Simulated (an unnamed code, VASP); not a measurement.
# Sr2Fe2S2OF2: VASP beside the unnamed code, part 3 of 3

Wanted: the spread between two codes on one cell, functional and k mesh.

VASP 6.6.1 and the unnamed code.

So far. Step 6 (VASP: single point, PBE): The run ends at a pressure of -0.36 GPa, with forces up to 0.31 eV/Å. Step 7 (unnamed code: single point, PBE): The run ends at a pressure of -0.43 GPa, with forces up to 0.30 eV/Å.

## (8) Differences

What differs besides the data sets and the points named for the pairs above, as far as they apply: VASP leaves aspherical gradient terms in its spheres out (LASPH is not set), the unnamed code keeps them. Total energies have different zeros and are not compared.

Compared:

| quantity | unnamed code | VASP | difference |
| --- | --- | --- | --- |
| pressure (GPa) | -0.43 | -0.36 | -0.07 |
| moment on Fe4 (μB) | -3.02 | -3.28 | +0.27 |
| moment on Fe3 (μB) | 3.02 | 3.28 | -0.27 |

Forces (eV/Å; atoms numbered as in POSCAR):

| atom | unnamed code x, y, z | VASP x, y, z |
| --- | --- | --- |
| Sr1 | 0.000, 0.000, 0.151 | 0.000, 0.000, 0.211 |
| Sr2 | 0.000, 0.000, -0.151 | 0.000, 0.000, -0.211 |
| Fe3 | 0.000, 0.000, 0.000 | 0.000, 0.000, 0.000 |
| Fe4 | 0.000, 0.000, 0.000 | 0.000, 0.000, 0.000 |
| S5 | 0.000, 0.000, 0.301 | 0.000, 0.000, 0.312 |
| S6 | 0.000, 0.000, -0.301 | 0.000, 0.000, -0.312 |
| F7 | 0.000, 0.000, 0.000 | 0.000, 0.000, 0.000 |
| F8 | 0.000, 0.000, 0.000 | 0.000, 0.000, 0.000 |
| O9 | 0.000, 0.000, 0.000 | 0.000, 0.000, 0.000 |

The forces differ by 17 meV/Å r.m.s., which is 16.1 % of the r.m.s. force of 0.10 eV/Å (both taken over all components). The unnamed code's pressure holds a Pulay correction of 0.26 GPa; VASP's holds none.

## (9) the unnamed code: single point, PBEsol

A single point gives forces, pressure and levels at one fixed geometry, so differences don't come from the geometry; what else differs is listed under the comparison.

Contents of input.yaml:

```yaml
crystal:
  lattice:
    - [-2.02, 2.02, 8.999]
    - [2.02, -2.02, 8.999]
    - [2.02, 2.02, -8.999]
  atoms:
    - { symbol: Sr, position: [0.329, 0.329, 0.0] }
    - { symbol: Sr, position: [0.671, 0.671, 0.0] }
    - { symbol: Fe, position: [0.5, 0.0, 0.5], spin: 3.0 }
    - { symbol: Fe, position: [0.0, 0.5, 0.5], spin: 3.0 }
    - { symbol: S, position: [0.90619, 0.90619, 0.0] }
    - { symbol: S, position: [0.09381, 0.09381, 0.0] }
    - { symbol: F, position: [0.75, 0.25, 0.5] }
    - { symbol: F, position: [0.25, 0.75, 0.5] }
    - { symbol: O, position: [0.5, 0.5, 0.0] }
hamiltonian:
  xc: pbesol
  pseudopotentials: { kind: paw }
magnetization:
  spin_polarized: true
kpoints:
  mp_grid: { grid: [10, 10, 10] }
scf:
  occupations: { method: methfessel_paxton, width: 0.15 }
  n_extra_bands: 11
output:
  forces: true
  stress: true
  eigenvalues: true
```

The run is started by

```bash
$ dft run input.yaml --threads 4 --pin off --max-ram 9216MiB --backend cpu --events-out ev --progress --plain --runs-dir out
```

Numbers of over 12 decimals in the logs are rounded to 6 here.

The log of the run:

```text
[...]
k-point 1 ↑: bands = [... 38 lower, 7.1630, 7.2312, 7.6559, 7.7297, 7.7505, 8.4110, 8.5700, 8.7808, ... 7 higher]
  k-point 2 ↑: bands = [... 38 lower, 7.0431, 7.2966, 7.5774, 7.7216, 7.9772, 8.4543, 8.7621, 8.8700, ... 7 higher]
  k-point 101 ↓: bands = [... 38 lower, 9.3188, 10.0489, 10.0489, 10.4847, 11.0692, 11.2265, 11.2265, 11.3152, ... 7 higher]
[key lines of the parts left out:]
SCF converged after 26 iterations
Magnetization: 7.9420 μB (45.9710 up, 38.0290 down)
Free energy (F): -19823.947959 eV
Fermi energy:    9.615679 eV
P = ⅓ Tr σ = -4.0358 GPa (-40.358 kbar)
```

Elapsed: 64 s, on 4 threads of Arm Neoverse V2, shared host; peak memory 1.3 GiB; 4.1 min of CPU time.

The run ends at a pressure of -4.04 GPa, with forces up to 0.33 eV/Å.

## (10) VASP: single point, PBEsol

The same cell, functional, mesh and smearing now go to VASP, with its own data sets and cutoff.

Contents of INCAR:

```
SYSTEM = Sr2Fe2S2OF2
PREC = Accurate
ENCUT = 480
EDIFF = 1E-06
NELM = 150
ISMEAR = 1
SIGMA = 0.15
LREAL = .FALSE.
ALGO = Normal
GGA = PS
NBANDS = 47
ISPIN = 2
MAGMOM = 0 0 3 3 0 0 0 0 0
LMAXMIX = 4
LORBIT = 11
LWAVE = .FALSE.
LCHARG = .FALSE.
KPAR = 8
```

Contents of POSCAR:

```
Sr2Fe2S2OF2
1.0
   -2.0200000000      2.0200000000      8.9990000000
    2.0200000000     -2.0200000000      8.9990000000
    2.0200000000      2.0200000000     -8.9990000000
Sr Fe S F O
2 2 2 2 1
Direct
    0.3290000000      0.3290000000      0.0000000000
    0.6710000000      0.6710000000      0.0000000000
    0.5000000000      0.0000000000      0.5000000000
    0.0000000000      0.5000000000      0.5000000000
    0.9061900000      0.9061900000      0.0000000000
    0.0938100000      0.0938100000      0.0000000000
    0.7500000000      0.2500000000      0.5000000000
    0.2500000000      0.7500000000      0.5000000000
    0.5000000000      0.5000000000      0.0000000000
```

Contents of KPOINTS:

```
Automatic mesh
0
Gamma
10 10 10
0 0 0
```

Potentials, in the order of the species: Sr_sv, Fe, S, F and O (PBE family, release 64).

The run is started by

```bash
$ mpirun -np 8 vasp_std
```

The log of the run:

```text
[banner, memory and clock lines left out]
running    8 mpi-ranks, on    1 nodes
[...]
[... a notice as in an earlier step ...]

|                                                                             |
|               ----> ADVICE to this user running VASP <----                  |
|                                                                             |
|     You enforced a specific xc type in the INCAR file but a different       |
|     [... a line on the potential file left out ...]
|     I HOPE YOU KNOW WHAT YOU ARE DOING!                                     |
|                                                                             |

 LDA part: xc-table for (Slater+PW92), standard interpolation
 POSCAR, INCAR and KPOINTS ok, starting setup
[...]
entering main loop
       N       E                     dE             d eps       ncg     rms          rms(c)
DAV:   1     0.686872973566E+03    0.68687E+03   -0.29181E+04 19176   0.137E+03
DAV:   2     0.292747436935E+02   -0.65760E+03   -0.61610E+03 20099   0.376E+02
DAV:   3    -0.573835152029E+02   -0.86658E+02   -0.84210E+02 23709   0.150E+02
DAV:   4    -0.641002281689E+02   -0.67167E+01   -0.66534E+01 30921   0.379E+01
[...]
DAV:  17    -0.578357629524E+02    0.41581E-05   -0.17155E-05 27908   0.388E-02    0.166E-02
DAV:  18    -0.578357648747E+02   -0.19223E-05   -0.53980E-06 24646   0.116E-02    0.798E-03
DAV:  19    -0.578357651791E+02   -0.30442E-06   -0.11941E-06 16247   0.709E-03
   1 F= -.57835765E+02 E0= -.57835019E+02  d E =-.223870E-02  mag=     7.9403
```

Hardware: 8 MPI ranks of Intel Xeon 6975P-C (Granite Rapids), shared host.

Parts of OUTCAR (step 10):

```text
  Total       -4.1196922     -4.1196922     -2.6870573      0.0000000     -0.0000000      0.0000000
  in kB      -44.9384795    -44.9384795    -29.3109933      0.0000000     -0.0000000      0.0000000
  external PRESSURE =     -39.7293174 kB  Pullay stress =       0.0000000 kB

 POSITION                                       TOTAL-FORCE (eV/Angst)
 -----------------------------------------------------------------------------------
      0.00000      0.00000      5.92134        -0.000000     -0.000000      0.040249
      0.00000      0.00000     12.07666         0.000000      0.000000     -0.040249
      0.00000      2.02000      0.00000        -0.000000     -0.000000     -0.000000
      2.02000      0.00000      0.00000        -0.000000     -0.000000     -0.000000
      0.00000      0.00000     16.30961        -0.000000     -0.000000      0.329355
      0.00000      0.00000      1.68839         0.000000      0.000000     -0.329355
     -0.00000      2.02000      4.49950        -0.000000     -0.000000     -0.000000
      2.02000     -0.00000      4.49950        -0.000000     -0.000000     -0.000000
      0.00000      0.00000      8.99900        -0.000000     -0.000000     -0.000000
 -----------------------------------------------------------------------------------
    total drift:                                0.000000      0.000000     -0.000000

  FREE ENERGIE OF THE ION-ELECTRON SYSTEM (eV)
  ---------------------------------------------------
  free  energy   TOTEN  =       -57.8357651791 eV

  energy  without entropy=      -57.8335264752  energy(sigma->0) =      -57.83501894

 magnetization (x)
# of ion       s       p       d       tot
------------------------------------------
    1        0.001   0.003   0.007   0.011
    2        0.001   0.003   0.007   0.011
    3        0.023   0.016   3.387   3.426
    4        0.023   0.016   3.387   3.426
    5        0.018   0.165   0.000   0.183
    6        0.018   0.165   0.000   0.183
    7        0.000   0.004   0.000   0.004
    8        0.000   0.004   0.000   0.004
    9        0.022   0.249   0.000   0.271
--------------------------------------------------
tot          0.107   0.625   6.789   7.521

[... 2 parts as in an earlier step ...]

[... 1 further part left out ...]
[key lines of the parts left out:]
E-fermi :   4.1883
```

The run ends at a pressure of -3.97 GPa, with forces up to 0.33 eV/Å.

## (11) Comparison

What differs besides the data sets and the points named for the pairs above, as far as they apply: the unnamed code makes its cores anew for this functional, VASP keeps those of its PBE data sets. Total energies have different zeros and are not compared.

Both answers:

| quantity | unnamed code | VASP | difference |
| --- | --- | --- | --- |
| pressure (GPa) | -4.04 | -3.97 | -0.06 |
| total moment (μB) | 7.94 | 7.94 | 0.00 |
| moment on Fe4 (μB) | 3.18 | 3.43 | -0.24 |
| moment on Fe3 (μB) | 3.18 | 3.43 | -0.24 |
| moment on O9 (μB) | 0.29 | 0.27 | +0.02 |
| moment on S6 (μB) | 0.22 | 0.18 | +0.03 |
| moment on S5 (μB) | 0.22 | 0.18 | +0.03 |

Forces (eV/Å; atoms numbered as in POSCAR):

| atom | unnamed code x, y, z | VASP x, y, z |
| --- | --- | --- |
| Sr1 | 0.000, 0.000, -0.020 | 0.000, 0.000, 0.040 |
| Sr2 | 0.000, 0.000, 0.020 | 0.000, 0.000, -0.040 |
| Fe3 | 0.000, 0.000, 0.000 | 0.000, 0.000, 0.000 |
| Fe4 | 0.000, 0.000, 0.000 | 0.000, 0.000, 0.000 |
| S5 | 0.000, 0.000, 0.330 | 0.000, 0.000, 0.329 |
| S6 | 0.000, 0.000, -0.330 | 0.000, 0.000, -0.329 |
| F7 | 0.000, 0.000, 0.000 | 0.000, 0.000, 0.000 |
| F8 | 0.000, 0.000, 0.000 | 0.000, 0.000, 0.000 |
| O9 | 0.000, 0.000, 0.000 | 0.000, 0.000, 0.000 |

The forces differ by 16 meV/Å r.m.s., which is 18.2 % of the r.m.s. force of 0.09 eV/Å (both taken over all components). The unnamed code's pressure holds a Pulay correction of 0.28 GPa; VASP's holds none.

## (12) What moves the difference

The difference is large enough to ask for its cause, so further runs change the set-up of one program at a time, as the table lists.

| run | r.m.s. force difference (meV/Å) |
| --- | --- |
| as above | 16 |
| cores kept as stored, as VASP does, whose cores stay as stored | 16 |
| norm-conserving potentials (cutoff 1225 eV) | 23 |

Wall times of the further runs, in the table's order: the unnamed code 63 s and the unnamed code 2.4 min, on 4 threads of Arm Neoverse V2, shared host.

## (13) Outcome

```json
{"r.m.s. force difference (single point, LDA)": "22 meV/Å", "r.m.s. force difference (single point, PBE)": "17 meV/Å", "r.m.s. force difference (single point, PBEsol)": "16 meV/Å"}
```

In words: The r.m.s. force difference is 22 meV/Å (single point, LDA), beyond the 12 meV/Å picked in this series as the mark of a large difference. For single point, LDA: no further run halves the r.m.s. force difference; only the unnamed code's side was varied. No further run finished for the single point, PBE pair; the unlike valence counts (84 against 68 electrons) are a candidate cause, untested here. For single point, PBEsol: no further run halves the r.m.s. force difference; only the unnamed code's side was varied. 8 further runs on this material are not shown. How closely two codes agree says nothing of how well the functional describes the real material.

[Lines on the potential files, build, host, timing and source positions are cut from VASP's logs without a mark.]

[Logs are printed without paths, hosts, clocks, repeated set-up lines and the standing remarks that a program may print on its own settings, such as how far it seeks lower states.]

[Hosts, paths, dates, database ids (printed as entryN), source tags and the programs' standing remarks are cut or masked in the printed files.]
